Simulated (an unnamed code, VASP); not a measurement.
# TiO2: VASP beside the unnamed code

Wanted: the spread between two codes on one cell, functional and k mesh. The cell is taken from a series of runs on this material, whose earlier steps may have relaxed, scaled, displaced or heated it; both programs get it as it stands.

Program: the unnamed code. Level of theory: plane waves, with VASP 6.6.1 beside it; PBEsol. Results are calculated unless marked as measured.

## 1. The starting structure

It takes space group Pbcn (No. 60, orthorhombic). Conventional cell: a = 4.538 Å, b = 5.495 Å, c = 4.879 Å, α = 90.00°, β = 90.00°, γ = 90.00°. Ti has 6 O at 1.87 to 2.09 Å nearest. Nearest to O lie 3 Ti at 1.87 to 2.09 Å. Farther neighbours and most contacts between anions are not listed.

## 2. VASP: relaxation of cell and atoms, PBEsol, pair 1

The relaxed volume is the usual yardstick between codes: in a stiff, nearly cubic crystal its relative difference is about their pressure difference at one cell divided by the bulk modulus.

Lines of VASP's logs that name or quote its potential files are left out.

The input, INCAR:

```
SYSTEM = TiO2
PREC = Accurate
ENCUT = 600
EDIFF = 1E-07
NELM = 120
ISMEAR = 0
SIGMA = 0.01
LREAL = .FALSE.
ALGO = Normal
GGA = PS
NBANDS = 60
LASPH = .TRUE.
LORBIT = 11
LWAVE = .FALSE.
LCHARG = .FALSE.
ISIF = 3
IBRION = 2
NSW = 80
EDIFFG = -0.005
GGA_COMPAT = .FALSE.
NELMIN = 4
EFERMI = MIDGAP
KPAR = 2
```

The input, POSCAR:

```
TiO2
1.0
    4.5382560000      0.0000000000      0.0000000000
    0.0000000000      5.4949220000      0.0000000000
    0.0000000000      0.0000000000      4.8788340000
Ti O
4 8
Direct
    0.0000000000      0.1752816509      0.2500001025
    0.5000000000      0.3247181671      0.7500001025
    0.0000000000      0.8247181671      0.7500001025
    0.5000000000      0.6752816509      0.2500001025
    0.2716448786      0.3818627453      0.4188066247
    0.2283551214      0.1181372547      0.9188066247
    0.7716446582      0.1181372547      0.5811933753
    0.7283551214      0.3818627453      0.0811933753
    0.7283551214      0.6181372547      0.5811933753
    0.7716446582      0.8818627453      0.0811933753
    0.2283551214      0.8818627453      0.4188066247
    0.2716448786      0.6181372547      0.9188066247
```

The input, KPOINTS:

```
Automatic mesh
0
Gamma
4 4 4
0 0 0
```

Potentials, in the order of the species: Ti_sv and O (PBE family, release 64).

Run with:

```console
$ mpirun -np 2 vasp_std
```

Numbers of over 12 decimals in the logs are rounded to 6 here.

What it wrote:

```text
[banner, memory and clock lines left out]
running    2 mpi-ranks, on    1 nodes
 distrk:  each k-point on    1 cores,    2 groups
 distr:  one band on    1 cores,    1 groups

 POSCAR found type information on POSCAR TiO
 POSCAR found :  2 types and      12 ions
|                                                                             |
|               ----> ADVICE to this user running VASP <----                  |
|                                                                             |
|     You enforced a specific xc type in the INCAR file but a different       |
|     [... a line on the potential file left out ...]
|     I HOPE YOU KNOW WHAT YOU ARE DOING!                                     |
|                                                                             |

 LDA part: xc-table for (Slater+PW92), standard interpolation
 POSCAR, INCAR and KPOINTS ok, starting setup
 FFT: planning ... GRIDC
 FFT: planning ... GRID_SOFT
 FFT: planning ... GRID
 WAVECAR not read
 entering main loop
       N       E                     dE             d eps       ncg     rms          rms(c)
DAV:   1     0.160512752713E+04    0.16051E+04   -0.51622E+04  3240   0.212E+03
DAV:   2     0.198381549260E+03   -0.14067E+04   -0.13360E+04  3268   0.638E+02
DAV:   3    -0.119279854216E+03   -0.31766E+03   -0.30641E+03  4132   0.254E+02
DAV:   4    -0.143661832497E+03   -0.24382E+02   -0.24299E+02  4736   0.767E+01
DAV:   5    -0.145036615454E+03   -0.13748E+01   -0.13741E+01  5060   0.150E+01    0.451E+01
DAV:   6    -0.113246746444E+03    0.31790E+02   -0.19109E+02  4480   0.978E+01    0.173E+01
DAV:   7    -0.112724257068E+03    0.52249E+00   -0.29724E+01  4372   0.316E+01    0.116E+01
DAV:   8    -0.112857736979E+03   -0.13348E+00   -0.84497E+00  4220   0.209E+01    0.704E+00
DAV:   9    -0.112287614053E+03    0.57012E+00   -0.36214E+00  4168   0.133E+01    0.159E+00
DAV:  10    -0.112303397974E+03   -0.15784E-01   -0.24488E-01  4084   0.285E+00    0.621E-01
DAV:  11    -0.112296642377E+03    0.67556E-02   -0.30472E-02  3872   0.998E-01    0.143E-01
DAV:  12    -0.112296990322E+03   -0.34795E-03   -0.21523E-03  4200   0.285E-01    0.139E-01
DAV:  13    -0.112296705755E+03    0.28457E-03   -0.91644E-04  4436   0.167E-01    0.442E-02
DAV:  14    -0.112296687085E+03    0.18670E-04   -0.22493E-04  4820   0.865E-02    0.190E-02
DAV:  15    -0.112296686573E+03    0.51219E-06   -0.32351E-05  4300   0.372E-02    0.597E-03
DAV:  16    -0.112296686013E+03    0.56017E-06   -0.20055E-06  4032   0.763E-03    0.246E-03
DAV:  17    -0.112296686085E+03   -0.72045E-07   -0.14863E-07  1852   0.221E-03
   1 F= -.11229669E+03 E0= -.11229669E+03  d E =-.112297E+03
[...]
2 F= -.11229648E+03 E0= -.11229648E+03  d E =0.208090E-03
[...]
3 F= -.11229714E+03 E0= -.11229714E+03  d E =-.457839E-03
[...]
4 F= -.11229722E+03 E0= -.11229722E+03  d E =-.732163E-04
[...]
5 F= -.11229724E+03 E0= -.11229724E+03  d E =-.985653E-04
 curvature:  -0.96 expect dE=-0.200E-04 dE for cont linesearch -0.134E-08
 trial: gam= 0.18487 g(F)=  0.171E-04 g(S)=  0.364E-05 ort =-0.401E-06 (trialstep = 0.108E+01)
 search vector abs. value=  0.246E-04
 bond charge predicted
       N       E                     dE             d eps       ncg     rms          rms(c)
DAV:   1    -0.112297225890E+03    0.16560E-04   -0.53121E-03  3740   0.670E-01    0.302E-02
DAV:   2    -0.112297262070E+03   -0.36180E-04   -0.53269E-04  3256   0.133E-01    0.190E-02
DAV:   3    -0.112297258126E+03    0.39447E-05   -0.32486E-05  4660   0.317E-02    0.792E-03
DAV:   4    -0.112297257405E+03    0.72068E-06   -0.42513E-06  4976   0.135E-02    0.390E-03
DAV:   5    -0.112297257416E+03   -0.11294E-07   -0.10652E-06  4188   0.684E-03    0.157E-03
DAV:   6    -0.112297257530E+03   -0.11345E-06   -0.52634E-08  1644   0.153E-03    0.486E-04
DAV:   7    -0.112297257566E+03   -0.35932E-07   -0.23522E-08  1620   0.986E-04
   6 F= -.11229726E+03 E0= -.11229726E+03  d E =-.150770E-04
 trial-energy change:   -0.000015  1 .order   -0.000015   -0.000022   -0.000008
 step:   1.7004(harm=  1.7004)  dis= 0.00054  next Energy=  -112.297260 (dE=-0.176E-04)
 reached required accuracy - stopping structural energy minimisation
```

Hardware: 2 MPI ranks of Intel Xeon 6975P-C (Granite Rapids), shared host.

OUTCAR, selected parts (step 2):

```text
ion  position               nearest neighbor table
   1  0.000  0.175  0.250-   5 1.87   8 1.87   7 1.95   6 1.95  11 2.09  10 2.09
   2  0.500  0.325  0.750-   7 1.87   6 1.87   8 1.95   5 1.95  12 2.09   9 2.09
   3  0.000  0.825  0.750-  12 1.87   9 1.87  10 1.95  11 1.95   6 2.09   7 2.09
   4  0.500  0.675  0.250-  10 1.87  11 1.87   9 1.95  12 1.95   5 2.09   8 2.09
   5  0.272  0.382  0.419-   1 1.87   2 1.95   4 2.09
   6  0.228  0.118  0.919-   2 1.87   1 1.95   3 2.09
   7  0.772  0.118  0.581-   2 1.87   1 1.95   3 2.09
   8  0.728  0.382  0.081-   1 1.87   2 1.95   4 2.09
   9  0.728  0.618  0.581-   3 1.87   4 1.95   2 2.09
  10  0.772  0.882  0.081-   4 1.87   3 1.95   1 2.09
  11  0.228  0.882  0.419-   4 1.87   3 1.95   1 2.09
  12  0.272  0.618  0.919-   3 1.87   4 1.95   2 2.09

  LATTYP: Found a simple orthorhombic cell.
 ALAT       =     4.5382560000
 B/A-ratio  =     1.0750460089
 C/A-ratio  =     1.2108003603

 Subroutine GETGRP returns: Found  8 space group operations
 (whereof  2 operations were pure point group operations)

The static configuration has the point symmetry S_2 .
 The point group associated with its full space group is D_2h.

 Found     27 irreducible k-points:

   k-points           NKPTS =     27   k-points in BZ     NKDIM =     27   number of bands    NBANDS=     60

   dimension x,y,z NGX =    36 NGY =   48 NGZ =   40
   dimension x,y,z NGXF=    72 NGYF=   96 NGZF=   80

   ENCUT  =  600.0 eV  44.10 Ry    6.64 a.u.   9.06 10.97  9.74*2*pi/ulx,y,z

   NELECT =      96.0000    total number of electrons

 k-points in reciprocal lattice and weights: Automatic mesh
   0.00000000  0.00000000  0.00000000       0.016
   0.25000000  0.00000000  0.00000000       0.031
   0.50000000  0.00000000  0.00000000       0.016
   0.00000000  0.25000000  0.00000000       0.031
   0.25000000  0.25000000  0.00000000       0.062
   0.50000000  0.25000000  0.00000000       0.031
   0.00000000  0.50000000  0.00000000       0.016
   0.25000000  0.50000000  0.00000000       0.031
   0.50000000  0.50000000  0.00000000       0.016
[...]
0.25000000  0.50000000  0.50000000       0.031
   0.50000000  0.50000000  0.50000000       0.016

 average (electrostatic) potential at core
       1 -75.5881       2 -75.5881       3 -75.5881       4 -75.5881       5 -69.0056
       6 -69.0056       7 -69.0056       8 -69.0056       9 -69.0056      10 -69.0056
      11 -69.0056      12 -69.0056

 E-fermi :   5.9242

 k-point     1 :       0.0000    0.0000    0.0000
  band No.  band energies     occupation
    ...
     44       4.0771      2.00000
     45       4.0829      2.00000
     46       4.1964      2.00000
     47       4.5970      2.00000
     48       4.6108      2.00000
     49       7.2946      0.00000
     50       7.3038      0.00000
     51       7.4423      0.00000
     52       7.4717      0.00000
     53       7.4736      0.00000
    ...

 k-point     2 :       0.2500    0.0000    0.0000
  band No.  band energies     occupation
    ...
     44       3.7415      2.00000
     45       3.9073      2.00000
     46       4.0712      2.00000
     47       4.2399      2.00000
     48       4.4824      2.00000
     49       7.4117      0.00000
     50       7.4821      0.00000
     51       7.5029      0.00000
     52       7.7740      0.00000
     53       7.8379      0.00000
    ...

 k-point     3 :       0.5000    0.0000    0.0000
  band No.  band energies     occupation
    ...
     44       3.3093      2.00000
     45       4.1125      2.00000
     46       4.1125      2.00000
     47       4.3606      2.00000
     48       4.3606      2.00000
     49       7.7454      0.00000
     50       7.7454      0.00000
     51       7.8833      0.00000
     52       7.8833      0.00000
     53       8.2100      0.00000
    ...

  Total       -0.0064884      0.0155692      0.0103117      0.0000000      0.0000000     -0.0000000
  in kB       -0.0853141      0.2047147      0.1355856      0.0000000      0.0000000     -0.0000000
  external PRESSURE =       0.0849954 kB  Pullay stress =       0.0000000 kB

  energy-cutoff  :      600.00
  volume of cell :      121.85
      direct lattice vectors                 reciprocal lattice vectors
     4.540688870  0.000000000 -0.000000000     0.220230901  0.000000000  0.000000000
     0.000000000  5.495297855  0.000000000     0.000000000  0.181973758  0.000000000
    -0.000000000  0.000000000  4.883324074     0.000000000  0.000000000  0.204778545

 POSITION                                       TOTAL-FORCE (eV/Angst)
 -----------------------------------------------------------------------------------
      4.54069      0.96050      1.22083         0.000000     -0.002866      0.000000
      2.27034      1.78714      3.66249         0.000000      0.002866      0.000000
      4.54069      4.53479      3.66249         0.000000      0.002866      0.000000
      2.27034      3.70815      1.22083         0.000000     -0.002866      0.000000
      1.23360      2.09955      2.04506        -0.001453     -0.002367     -0.000164
      1.03675      0.64810      4.48672         0.001453      0.002367     -0.000164
      3.50394      0.64810      2.83827        -0.001453      0.002367      0.000164
      3.30709      2.09955      0.39661         0.001453     -0.002367      0.000164
      3.30709      3.39575      2.83827         0.001453      0.002367      0.000164
      3.50394      4.84720      0.39661        -0.001453     -0.002367      0.000164
      1.03675      4.84720      2.04506         0.001453     -0.002367     -0.000164
      1.23360      3.39575      4.48672        -0.001453      0.002367     -0.000164
 -----------------------------------------------------------------------------------
    total drift:                               -0.000075     -0.000399      0.002749

  FREE ENERGIE OF THE ION-ELECTRON SYSTEM (eV)
  ---------------------------------------------------
  free  energy   TOTEN  =      -112.2972575657 eV

  energy  without entropy=     -112.2972575657  energy(sigma->0) =     -112.29725757

 reached required accuracy - stopping structural energy minimisation

 total charge
# of ion       s       p       d       tot
------------------------------------------
    1        2.229   6.299   1.766  10.295
    2        2.229   6.299   1.766  10.295
    3        2.229   6.299   1.766  10.295
    4        2.229   6.299   1.766  10.295
    5        1.565   3.487   0.000   5.052
    6        1.565   3.487   0.000   5.052
    7        1.565   3.487   0.000   5.052
    8        1.565   3.487   0.000   5.052
    9        1.565   3.487   0.000   5.052
   10        1.565   3.487   0.000   5.052
   11        1.565   3.487   0.000   5.052
   12        1.565   3.487   0.000   5.052
--------------------------------------------------
tot         21.439  53.095   7.065  81.598

[... 3 further parts left out ...]
```

CONTCAR:

```
TiO2
   1.00000000000000
     4.5406888702357930    0.0000000000000000   -0.0000000000000000
     0.0000000000000000    5.4952978553072853    0.0000000000000000
    -0.0000000000000000    0.0000000000000000    4.8833240738893497
  Ti              O
     4     8
Direct
     1.0000000000000000    0.1747866257106656    0.2500001025000032
     0.5000000000000000    0.3252131922893335    0.7500001025000032
     1.0000000000000000    0.8252131922893335    0.7500001025000032
     0.5000000000000000    0.6747866257106656    0.2500001025000032
     0.2716759007226817    0.3820628482530131    0.4187836312229566
     0.2283240992773184    0.1179371517469869    0.9187836312229566
     0.7716756803226849    0.1179371517469869    0.5812163687770434
     0.7283240992773182    0.3820628482530131    0.0812163687770434
     0.7283240992773182    0.6179371517469869    0.5812163687770434
     0.7716756803226849    0.8820628482530131    0.0812163687770434
     0.2283240992773184    0.8820628482530131    0.4187836312229566
     0.2716759007226817    0.6179371517469869    0.9187836312229566
```

This run has no spin polarisation, so a moment on Ti, if there is one, isn't seen. The PAW data sets were made with PBE, which is usual practice but a small mismatch for other functionals. The run keeps the 8 symmetry operations of its start, so it cannot find a distortion of lower symmetry.

[end of part 1 of 3]

[Lines on the potential files, build, host, timing and source positions are cut from VASP's logs without a mark.]

[Logs are printed without paths, hosts, clocks, repeated set-up lines and the standing remarks that a program may print on its own settings, such as how far it seeks lower states.]

[Hosts, paths, dates, database ids (printed as entryN), source tags and the programs' standing remarks are cut or masked in the printed files.]

[VASP runs that did not converge can be left out without a line of their own.]
